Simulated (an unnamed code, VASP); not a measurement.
## HfN in two plane-wave programs

One calculation is typed for both programs; each brings its own data sets. How far apart do they land? The cell is taken from a series of runs on this material, whose earlier steps may have relaxed, scaled, displaced or heated it; both programs get it as it stands.

Calculated with the unnamed code; plane waves, with VASP 6.6.1 beside it; LDA.

## (1) Starting point

Symmetry: Immm, No. 71, orthorhombic system. Conventional cell: a = 3.096 Å, b = 3.192 Å, c = 4.475 Å, α = 90.00°, β = 90.00°, γ = 90.00°. Nearest to N lie 6 Hf at 2.22 to 2.24 Å. Nearest to Hf lie 6 N at 2.22 to 2.24 Å. Farther neighbours and most contacts between anions are not listed.

Coordinates:

```
N Hf
1.0
    -0.03369    2.22307    2.23748
     2.22307   -0.03369    2.23748
     2.18939    2.18939    0.00000
N Hf
1 1
Direct
  0.50000 0.50000 0.50000
  0.00000 0.00000 0.00000
```

## (2) the unnamed code: zone-centre phonons, LDA

The unnamed code runs on its PAW soft_1 files.

Second derivatives magnify differences that forces hide, and they need a tight electronic threshold.

Input file input.yaml:

```yaml
crystal:
  lattice:
    - [-0.0336859809, 2.2230738548, 2.2374781936]
    - [2.2230738548, -0.0336859809, 2.2374781936]
    - [2.1893878739, 2.1893878739, 0.0]
  atoms:
    - { symbol: "N", position: [0.5, 0.5, 0.5] }
    - { symbol: Hf, position: [0.0, 0.0, 0.0] }
kpoints:
  mp_grid: { grid: [16, 16, 16] }
hamiltonian:
  xc: lda
  pseudopotentials: { kind: paw, paw: { folder: soft_1 }, xc_functional: pbe }
scf:
  occupations: { method: methfessel_paxton, width: 0.2 }
output:
  eigenvalues: true
phonons:
  method: dfpt
```

Command:

```sh
$ dft run input.yaml --threads 4 --pin off --max-ram 10240MiB --backend cpu --events-out ev --progress --plain --runs-dir out
```

Numbers of over 12 decimals in the logs are rounded to 6 here.

Log:

```text
zone centre: on kpoints.mp_grid the ground state, and the responses unless they are solved on pairs of k-points, stand on 1098 of the mesh's 4096 k-points, reduced under 4 symmetry operations, with k and −k counted as one. Each operation leaves every solved displacement unchanged or reverses it
Engine: dft, aarch64-unknown-linux-gnu
Pseudopotentials: kind: paw
Pseudopotential: N, paw, valence charge 5, recommended cutoff 420 eV (normal), soft_1/N.paw
Pseudopotential: Hf, paw, valence charge 26, recommended cutoff 420 eV (normal), soft_1/Hf.paw
Functional definition: SPW92
  exchange = slater_x
  correlation = pw_c
Crystal: 2 atoms, lattice volume = 22.110 Å³
Basis set: ecut = 420 eV, 435 PW (Γ), exchange–correlation on 48×48×48 points (8 copies of the dense FFT grid, shifted against one another)
Bands: 20, of which v1, the nominal top of the filled ones, is band 16 counted from 1 (15 counted from 0)
Symmetry: 8 space group operations
k-points: 1098 of 4096 (irreducible under 4 space group operations)
Non-local potential: N, projectors of the file, l = 0: 2, l = 1: 2, l = 2: 1
Non-local potential: Hf, projectors of the file, l = 0: 3, l = 1: 2, l = 2: 2, l = 3: 3
PAW form: soft (Blöchl's): semilocal exchange-correlation on the pseudo side does not see the compensation charge
PAW frozen core: N, regenerated for the run's functional, and the local potential with it (the file was generated under x = pbe(κ = 0.804, μ = 0.219515), c = pbe(β = 0.066725))
PAW frozen core: Hf, regenerated for the run's functional, and the local potential with it (the file was generated under x = pbe(κ = 0.804, μ = 0.219515), c = pbe(β = 0.066725))
PAW one-centre angular grid: N, 110 points (default); XC on 64 Gauss nodes
PAW one-centre angular grid: Hf, 590 points (default); XC on 64 Gauss nodes
Initial density: superposition of atomic densities (chi_scale 0.1, normalization cell, long waves kept (reshape's long-wave potential 0.00 eV rms))
Initial wavefunctions: pseudopotential atomic-orbital guess
Functional: x = slater, c = lda
SCF iter   1: F=—  HF=-15855.331590 eV  |F-HF|=—  |Δ(HF+E_count)|=         —  Δρ=4.72e-2  dr2=3.09e-1  ethr=3.10e-3  ⟨swp⟩=4.8  Hψ=94478  notcnv=0
preconditioner: auto → Kerker (q_TF=auto, 2.886 Å⁻¹)  [metal: Δε(μ)=0.007 eV  Ē_g=19.257 eV  σ=0.200 eV  W_gap=0.03  n_scr=14 (ndim 8)  ℏωp=42.5 eV  f_vac=0.000  D(μ)=0.54/eV (n_scr^D=0)]
SCF iter   2: F=—  HF=-15855.283866 eV  |F-HF|=—  |Δ(HF+E_count)|=   4.77e-2  S|Δr|=    0.00e0  Δρ=2.79e-2  dr2=7.81e-2  ethr=9.97e-4  ⟨swp⟩=1.2  Hψ=30995  notcnv=0
SCF iter   3: F=—  HF=-15855.268951 eV  |F-HF|=—  |Δ(HF+E_count)|=   1.49e-2  S|Δr|=    0.00e0  Δρ=7.51e-3  dr2=9.41e-3  ethr=2.52e-4  ⟨swp⟩=1.0  Hψ=21698  notcnv=0
SCF iter   4: F=—  HF=-15855.266696 eV  |F-HF|=—  |Δ(HF+E_count)|=   2.26e-3  S|Δr|=    0.00e0  Δρ=1.64e-3  dr2=4.31e-4  ethr=3.03e-5  ⟨swp⟩=2.2  Hψ=38891  notcnv=0
SCF iter   5: F=—  HF=-15855.266822 eV  |F-HF|=—  |Δ(HF+E_count)|=   1.26e-4  S|Δr|=    0.00e0  Δρ=6.95e-4  dr2=8.29e-5  ethr=1.39e-6  ⟨swp⟩=3.1  Hψ=43551  notcnv=0
SCF iter   6: F=—  HF=-15855.266633 eV  |F-HF|=—  |Δ(HF+E_count)|=   1.89e-4  S|Δr|=    0.00e0  Δρ=2.20e-4  dr2=5.51e-6  ethr=2.67e-7  ⟨swp⟩=2.8  Hψ=45449  notcnv=0  defer=5
SCF iter   7: F=—  HF=-15855.266632 eV  |F-HF|=—  |Δ(HF+E_count)|=   9.96e-7  S|Δr|=    0.00e0  Δρ=3.48e-5  dr2=1.61e-7  ethr=1.78e-8  ⟨swp⟩=2.1  Hψ=35374  notcnv=0  defer=5
SCF iter   8: F=—  HF=-15855.266631 eV  |F-HF|=—  |Δ(HF+E_count)|=   7.09e-7  S|Δr|=    0.00e0  Δρ=1.40e-5  dr2=5.25e-8  ethr=5.19e-10  ⟨swp⟩=2.3  Hψ=40186  notcnv=0  defer=5
SCF iter   9: F=—  HF=-15855.266631 eV  |F-HF|=—  |Δ(HF+E_count)|=   9.05e-9  S|Δr|=    0.00e0  Δρ=2.60e-6  dr2=1.09e-9  ethr=1.69e-10  ⟨swp⟩=2.7  Hψ=37998  notcnv=0  defer=5
SCF iter  10: F=—  HF=-15855.266631 eV  |F-HF|=—  |Δ(HF+E_count)|=  1.27e-11  S|Δr|=    0.00e0  Δρ=9.16e-7  dr2=2.11e-10  ethr=3.51e-12  ⟨swp⟩=2.1  Hψ=39086  notcnv=0  defer=5
SCF iter  11: F=-15855.266631 eV  HF=-15855.266631 eV  |F-HF|=1.82e-12  |Δ(HF+E_count)|=  6.00e-11  S|Δr|=    0.00e0  Δρ=9.59e-8  dr2=2.09e-12  ethr=1.00e-12  ⟨swp⟩=6.7  Hψ=134583  notcnv=0
SCF 1 converged in 11 iterations: F = -15855.266631 eV  dr2 = 2.09e-12
  greatest PAW one-centre occupation: 0.998 electrons in one spin orbital (limit 2), on the Hf atom at site 1 (counted from 0), in its partial waves of l = 3
DFPT response loops at Γ: preconditioner auto → Kerker (q_TF=auto, 2.886 Å⁻¹) (partly filled bands, converged f_vac=0.000); β = 1.00, the filter's whole step (`scf.mixing.beta` (0.50) is not read by the response loops under this deck's `scf.mixing.preconditioner`; to damp them name `kerker` or `kerker_dos`, under which they read `scf.mixing.beta`, and type it under 1.00, their step now; both keys bind the ground state too); Broyden in place of MSR1
SCF converged after 11 iterations
Stability not checked: this state was not tested for a lower state beside it, because cold or Methfessel-Paxton smearing, or corrected tetrahedra, fill the levels in a way that the test cannot read (fill_not_monotonic; see scf.lower_state_search)
Free energy (F): -15855.266631 eV
Harris-Foulkes:  -15855.266631 eV  (|F-HF|=1.82e-12)
Internal energy: -15855.266652 eV  (E = F + TS)
E sigma→0 (E₀):  -15855.266636 eV
Entropy (-TS):   0.000021 eV (0.010 meV/atom)
Fermi energy:    22.741969 eV
Step filling:    the computed levels leave a gap of 0.0040 eV = 0.0 smearing widths at the electron count; against every level under it full and every level over it empty, smearing changes F+E_penalty+E_count by -0.051 meV and its σ→0 estimate by -0.056 meV
--- Per-component energies (eV) ---
  E_band       = 149.744827
  E_kinetic    = 542.431981
  E_local      = -5839.515495  (includes V_loc(G=0)·N_el)
  E_nonlocal   = 111.515786
  E_hartree    = 2880.341805
  E_xc         = -325.692611
  E_vxc        = -333.246792  (∫ρ·V_xc dr)
  E_paw        = -7575.512552  (= ΣΔE_a)
  E_vpaw       = -92.125291  (= ΣTr[D̂ρ^β])
  E_aug_tail   = 0.001060  (compensation charges beyond the density's cutoff)
  E_ewald      = -5651.373757
  E_core_change = 2.537132  (= ΣΔE_core)
  E_smearing   = 0.000021  (= −TS)
  E_closure    = -0.000000  (closes the sum)
  Σ components = -15855.266631   (vs F -15855.266631, Δ=0.00e0)
--- Band table (eV; the first three rows and the last of 1098) ---
  k-point 0: bands = [... 12 lower, 19.7808, 19.8148, 19.9395, 22.0814, 22.2144, 22.5805, 24.6379, 24.7896]
  k-point 1: bands = [... 12 lower, 19.4675, 19.5023, 19.6118, 22.2318, 22.3535, 22.6865, 24.9672, 25.1311]
  k-point 2: bands = [... 12 lower, 18.5551, 18.8711, 18.9874, 22.6172, 22.6594, 22.9476, 25.8016, 26.0051]
  k-point 1097: bands = [... 12 lower, 17.3554, 18.7198, 19.0768, 19.3034, 26.9928, 28.5181, 28.5359, 28.8679]
--- Phonons (Γ-DFPT): 4 representative perturbations + reference, on 1098 of 4096 k-points (Σ response iterations 12) ---
  k mesh reduced under 4 symmetry operations, with k and −k counted as one. Each operation leaves every solved displacement unchanged or reverses it
  ASR residual: 4.042e-5 → 0.000e0 eV/Å²; symmetrization residual: 2.095e-6 eV/Å²
  ASR residual per site (eV/Å²): 1.73e-5 4.04e-5
  Γ frequencies (cm⁻¹): 0.00 0.00 0.00 507.75 528.15 531.90
  non-analytic LO–TO correction: not included (Born effective charges unavailable; polar crystals: no LO–TO splitting at Γ)
```

Wall time 73 s (4 threads of Arm Neoverse V1, shared host); peak memory 1.7 GiB.

(Continued in part 2 of 2.)

[Lines on the potential files, build, host, timing and source positions are cut from VASP's logs without a mark.]

[Logs are printed without paths, hosts, clocks, repeated set-up lines and the standing remarks that a program may print on its own settings, such as how far it seeks lower states.]

[Hosts, paths, dates, database ids (printed as entryN), source tags and the programs' standing remarks are cut or masked in the printed files.]

[VASP runs that did not converge can be left out without a line of their own.]
